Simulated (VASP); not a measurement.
# HfTa (Cmmm) in VASP: relaxation of cell and atoms with PBEsol

Aim: the relaxation of cell and atoms of HfTa with PBEsol.

Everything below comes from runs of VASP 6.6.1. Logs are shortened: lines on timing, memory, paths and dates and some standing lists are left out, and cuts for length are marked.

### 1 The cell of the first run

It takes space group Cmmm (No. 65, orthorhombic). Conventional cell: a = 3.425 Å, b = 4.799 Å, c = 4.848 Å, α = 90.00°, β = 90.00°, γ = 90.00°. Within 3.9 Å of Hf (site symmetry mmm) lie 6 Hf at 2.95 to 3.43 Å and 8 Ta at 2.97 to 3.41 Å. Within 3.9 Å of Ta (site symmetry mmm) lie 6 Ta at 2.95 to 3.43 Å and 8 Hf at 2.97 to 3.41 Å.

### 2 Relaxation of cell and atoms, PBEsol

Contents of INCAR:

```
PREC     = Accurate       # precision mode
ENCUT    = 500            # plane-wave cutoff, eV
EDIFF    = 1E-7           # SCF threshold, eV
ISMEAR   = -1             # smearing method
SIGMA    = 0.1            # smearing width, eV
LREAL    = F              # projectors in reciprocal space
LASPH    = T              # aspherical terms in the spheres
NELM     = 120            # most SCF steps
ALGO     = Normal         # electronic algorithm
ISIF     = 3              # what is computed and relaxed
LWAVE    = F              # write WAVECAR
LCHARG   = F              # write CHGCAR
GGA      = PS             # functional
IBRION   = 2              # ionic algorithm
NSW      = 50             # ionic steps
EDIFFG   = -0.01          # ionic threshold
GGA_COMPAT= F            
NELMIN   = 4
```

Contents of KPOINTS:

```
Automatic mesh
0
Gamma
  9 9 5
```

Contents of POSCAR:

```
HfTa
1.0
    1.7127500000     -2.3996000000      0.0000000000
    1.7127500000      2.3996000000      0.0000000000
    0.0000000000      0.0000000000      4.8475500000
Hf Ta
1 1
Direct
    0.0000000000      0.0000000000      0.0000000000
    0.5000000000      0.5000000000      0.5000000000
```

Potentials or basis: VASP PAW PBE potentials, release 64 (Hf_pv, Ta_pv).

Run with:

```sh
cat potpaw_PBE.64/Hf_pv/POTCAR potpaw_PBE.64/Ta_pv/POTCAR > POTCAR
mpirun -np 1 vasp_std > vasp.out
```

OUTCAR:

```text
PREC = Accurate
   ENCUT = 500
   EDIFF = 1E-7
   ISMEAR = -1
   LREAL = F
   LASPH = T
   NELM = 120
   ISIF = 3
   GGA = PS
   IBRION = 2
   NSW = 50
   EDIFFG = -0.01
   NELMIN = 4

 ion  position               nearest neighbor table
   1  0.000  0.000  0.000-   2 2.97   2 2.97   2 2.97   2 2.97   2 3.41   2 3.41   2 3.41   2 3.41

   2  0.500  0.500  0.500-   1 2.97   1 2.97   1 2.97   1 2.97   1 3.41   1 3.41   1 3.41   1 3.41

  LATTYP: Found a base centered orthorhombic cell.
 ALAT       =     3.4255000000
 B/A-ratio  =     1.4010217486
 C/A-ratio  =     1.4151364764

  Lattice vectors:

 A1 = (   1.7127500000,  -2.3996000000,   0.0000000000)
 A2 = (   1.7127500000,   2.3996000000,   0.0000000000)
 A3 = (   0.0000000000,   0.0000000000,   4.8475500000)

Analysis of symmetry for initial positions (statically):
=====================================================================
 Subroutine PRICEL returns:
 Original cell was already a primitive cell.

 Routine SETGRP: Setting up the symmetry group for a
 base centered orthorhombic supercell.

 Subroutine GETGRP returns: Found  8 space group operations
 (whereof  8 operations were pure point group operations)
 out of a pool of  8 trial point group operations.

The static configuration has the point symmetry D_2h.

Analysis of symmetry for dynamics (positions and initial velocities):
=====================================================================
 Subroutine PRICEL returns:
 Original cell was already a primitive cell.

 Routine SETGRP: Setting up the symmetry group for a
 base centered orthorhombic supercell.

 Subroutine GETGRP returns: Found  8 space group operations
 (whereof  8 operations were pure point group operations)
 out of a pool of  8 trial point group operations.

The dynamic configuration has the point symmetry D_2h.

 Subroutine INISYM returns: Found  8 space group operations
 (whereof  8 operations are pure point group operations),
 and found     1 'primitive' translations

----------------------------------------------------------------------------------------

                                     Primitive cell

  volume of cell :      39.8460

  direct lattice vectors                    reciprocal lattice vectors
     1.712750000 -2.399600000  0.000000000     0.291928186 -0.208368061  0.000000000
     1.712750000  2.399600000  0.000000000     0.291928186  0.208368061  0.000000000
     0.000000000  0.000000000  4.847550000     0.000000000  0.000000000  0.206289775

  length of vectors
     2.948150729  2.948150729  4.847550000     0.358663233  0.358663233  0.206289775

  position of ions in fractional coordinates (direct lattice)
     0.000000000  0.000000000  0.000000000
     0.500000000  0.500000000  0.500000000

  ion indices of the primitive-cell ions
   primitive index   ion index
                 1           1
                 2           2

----------------------------------------------------------------------------------------

 KPOINTS: Automatic mesh

Automatic generation of k-mesh.
 Grid dimensions read from file:
 generate k-points for:    9    9    5

 Generating k-lattice:

  Cartesian coordinates                     Fractional coordinates (reciprocal lattice)
     0.032436465 -0.023152007  0.000000000     0.111111111 -0.000000000  0.000000000
     0.032436465  0.023152007  0.000000000    -0.000000000  0.111111111  0.000000000
     0.000000000  0.000000000  0.041257955     0.000000000  0.000000000  0.200000000

  Length of vectors
     0.039851470  0.039851470  0.041257955

  Shift w.r.t. Gamma in fractional coordinates (k-lattice)
     0.000000000  0.000000000  0.000000000

 Subroutine IBZKPT returns following result:
 ===========================================

 Found     75 irreducible k-points:

 Following reciprocal coordinates:
            Coordinates               Weight
  0.000000  0.000000  0.000000      1.000000
  0.111111  0.000000  0.000000      4.000000
  0.222222  0.000000  0.000000      4.000000
  0.333333  0.000000  0.000000      4.000000
  0.444444  0.000000  0.000000      4.000000
  0.111111  0.111111  0.000000      2.000000
[... 16 lines left out ...]
 -0.333333  0.333333  0.000000      2.000000
  0.444444  0.444444  0.000000      2.000000
 [... further k-points ...]
   k-points           NKPTS =     75   k-points in BZ     NKDIM =     75   number of bands    NBANDS=     14
   number of dos      NEDOS =    301   number of ions     NIONS =      2
   total plane-waves  NPLWV =  20736
   dimension x,y,z NGX =    24 NGY =   24 NGZ =   36
   dimension x,y,z NGXF=    48 NGYF=   48 NGZF=   72
   ions per type =               1   1
   NGX,Y,Z   is equivalent  to a cutoff of  13.53, 13.53, 12.35 a.u.
   NGXF,Y,Z  is equivalent  to a cutoff of  27.07, 27.07, 24.69 a.u.
 SYSTEM =  unknown system
   PREC   = accura    normal or accurate (medium, high low for compatibility)
   ISTART =      0    job   : 0-new  1-cont  2-samecut
   ICHARG =      2    charge: 1-file 2-atom 10-const
   ISPIN  =      1    spin polarized calculation?
   LNONCOLLINEAR =      F non collinear calculations
   LSORBIT =      F    spin-orbit coupling
   LASPH  =      T    aspherical Exc in radial PAW
   ENCUT  =  500.0 eV  36.75 Ry    6.06 a.u.   5.38  5.38  8.84*2*pi/ulx,y,z
   NELM   =    120;   NELMIN=  4; NELMDL= -5     # of ELM steps
   EDIFF  = 0.1E-06   stopping-criterion for ELM
   LREAL  =      F    real-space projection
   EDIFFG = -.1E-01   stopping-criterion for IOM
   NSW    =     50    number of steps for IOM
   IBRION =      2    ionic relax: 0-MD 1-quasi-New 2-CG
   NFREE  =      1    steps in history (QN), initial steepest desc. (CG)
   ISIF   =      3    stress and relaxation
   ISYM   =      2    0-nonsym 1-usesym 2-fastsym
   POTIM  = 0.5000    time-step for ionic-motion
   TEBEG  =    0.0;   TEEND  =   0.0 temperature during run
   PSTRESS=    0.0 pullay stress
   NELECT =      21.0000    total number of electrons
   NUPDOWN=      -1.0000    fix difference up-down
   EMIN   =  10.00;   EMAX   =-10.00  energy-range for DOS
   EFERMI =   0.00;   METHOD = LEGACY
   ISMEAR =    -1;   SIGMA  =   0.10  broadening in eV -4-tet -1-fermi 0-gaus
   EFERMI_NEDOS =   21; number of points for ismear=-14 and -15
   IALGO  =     38    algorithm
   IMIX   =      4    mixing-type and parameters
     AMIX     =   0.40;   BMIX     =  1.00
     AMIX_MAG =   1.60;   BMIX_MAG =  1.00
  volume/ion in A,a.u.               =      19.92       134.45
  Fermi-wavevector in a.u.,A,eV,Ry     =   1.322370  2.498916 23.791986  1.748662
  Thomas-Fermi vector in A             =   2.452056
   LORBIT       =      0    0 simple, 1 ext, 2 COOP (PROOUT), +10 PAW based schemes
   GGA     = PS    functional components
   LHFCALC =     F    Hartree Fock is set to
   AEXX    =    0.0000 exact exchange contribution
   IVDW    =     0    specifies the selected vdW correction
   LEPSILON=     F    determine dielectric tensor
   LRPA    =     F    only Hartree local field effects (RPA)
 conjugate gradient relaxation of ions
 non-spin polarized calculation
  energy-cutoff  :      500.00
  volume of cell :       39.85
 maximum number of plane-waves:      1043
 NGX is ok and might be reduce to    24
   NGX = 11   NGY = 11   NGZ = 17

--------------------------------------- Ionic step        1  -------------------------------------------

 number of electron      21.0000004 magnetization

 Free energy of the ion-electron system (eV)
  ---------------------------------------------------
  ext. energy  EPLUGINS =         0.00000000
  ---------------------------------------------------
  free energy    TOTEN  =       -22.78359788 eV

  energy without entropy =      -22.67691950  energy(sigma->0) =      -22.73025869

------------------------ aborting loop because EDIFF is reached ----------------------------------------

  FORCE on cell =-STRESS in cart. coord.  units (eV):
  Direction    XX          YY          ZZ          XY          YZ          ZX
  --------------------------------------------------------------------------------------
  -------------------------------------------------------------------------------------
  Total       -1.3371538     -1.3618766     -1.2635986     -0.0000000      0.0000000      0.0000000
  in kB      -53.7658896    -54.7599721    -50.8082907     -0.0000000      0.0000000      0.0000000
  external PRESSURE =     -53.1113842 kB  Pullay stress =       0.0000000 kB
[... 201 lines left out ...]
  energy  without entropy=      -22.7092412965  energy(sigma->0) =      -22.75915576

--------------------------------------- Ionic step        7  -------------------------------------------

 number of electron      20.9999998 magnetization

 Free energy of the ion-electron system (eV)
  ---------------------------------------------------
  ext. energy  EPLUGINS =         0.00000000
  ---------------------------------------------------
  free energy    TOTEN  =       -22.80908367 eV

  energy without entropy =      -22.70919578  energy(sigma->0) =      -22.75913973

 E-fermi :   5.1570     XC(G=0): -12.2565

 val. band max:        5.1425879771   @ k =   0.2222   0.2222   0.0000
 cond. band min:       5.1598501919   @ k =   0.4444   0.2222   0.4000
 fundamental gap:      0.0172622148
 Fermi energy:         5.1570217603

 k-point     1 :       0.0000    0.0000    0.0000
  band No.  band energies     occupation
      1     -28.6777      2.00000
      2     -28.2314      2.00000
      3     -28.0383      2.00000
      4     -24.5455      2.00000
      5     -24.2145      2.00000
      6     -24.0501      2.00000
      7      -2.4459      2.00000
      8       1.1288      2.00000
      9       3.9611      1.99999
     10       6.2723      0.00003
     11       6.3008      0.00002
     12       6.3800      0.00001
     13       6.6296      0.00000
     14       8.9277      0.00000
[... 375 lines left out ...]
 k-point    24 :       0.4444    0.4444    0.0000
  band No.  band energies     occupation
      1     -28.8717      2.00000
      2     -28.6021      2.00000
      3     -28.4883      2.00000
      4     -25.1769      2.00000
      5     -24.7177      2.00000
      6     -24.3791      2.00000
      7       1.4385      2.00000
      8       1.9198      2.00000
      9       1.9685      2.00000
     10       4.0108      1.99998
     11       6.5267      0.00000
     12       9.3431      0.00000
     13      10.3476      0.00000
     14      10.7915      0.00000

 [... further k-points ...]

------------------------ aborting loop because EDIFF is reached ----------------------------------------

  FORCE on cell =-STRESS in cart. coord.  units (eV):
  Direction    XX          YY          ZZ          XY          YZ          ZX
  --------------------------------------------------------------------------------------
  -------------------------------------------------------------------------------------
  Total       -0.0196239      0.0026729     -0.0130242      0.0000000      0.0000000      0.0000000
  in kB       -0.8193249      0.1115987     -0.5437789      0.0000000      0.0000000      0.0000000
  external PRESSURE =      -0.4171683 kB  Pullay stress =       0.0000000 kB
[... 17 lines left out ...]
  FREE ENERGIE OF THE ION-ELECTRON SYSTEM (eV)
  ---------------------------------------------------
  free  energy   TOTEN  =       -22.8090836746 eV

  energy  without entropy=      -22.7091957831  energy(sigma->0) =      -22.75913973

 reached required accuracy - stopping structural energy minimisation
```

Run time: 6.2 min. Hardware: 1 thread of Intel Xeon 8481C, shared host; peak memory 0.19 GiB.

What came out:

| Item | Value |
| --- | --- |
| Free energy | -22.8091 eV |
| Relaxed volume | 19.19 Å³/atom |
| Relaxed cell | a = 2.907 Å, b = 2.907 Å, c = 4.804 Å, α = 90.00°, β = 90.00°, γ = 109.05° |
| Space group after relaxing (to 0.1 Å) | Cmmm (No. 65) |
| Energy gained by relaxing | 12.7 meV/atom |
| Ionic steps | 7 |
| Pressure after relaxing | 0.0 GPa |
| Band gap on the k mesh | zero (an odd number of electrons rules out a gap without spin polarisation) |

Stress tensor (GPa, compression positive):
```
-0.08  0.00  0.00
 0.00  0.01  0.00
 0.00  0.00 -0.05
```

Step by step:
```csv
step,energy change (eV),largest force (eV/Å),pressure (GPa),volume (Å³)
1,0.0000,0.0000,-5.31,39.85
2,0.0401,0.0000,9.94,36.16
3,-0.0253,0.0000,-0.08,38.39
4,-0.0253,0.0000,0.03,38.36
5,-0.0254,0.0000,0.03,38.36
6,-0.0255,0.0000,0.03,38.36
7,-0.0255,0.0000,-0.04,38.37
```

Final structure:
```xyz
2
Lattice="1.6871 -2.3672 0.0000 1.6871 2.3672 0.0000 0.0000 0.0000 4.8044" Properties=species:S:1:pos:R:3 pbc="T T T"
Hf    0.0000    0.0000    0.0000
Ta    1.6871    0.0000    2.4022
```

Levels at points of the mesh, in eV from the Fermi level:
```
           k point  band 6  band 7  band 8  band 9  band 10  band 11  band 12  band 13  band 14
(0.00, 0.00, 0.00)  -29.21   -7.60   -4.03   -1.20     1.12     1.14     1.22     1.47     3.77
```

Caveat: the PAW data sets were made with another functional, which shifts forces and pressure a little; spin-orbit coupling is left out, which moves the levels of the heavy elements.
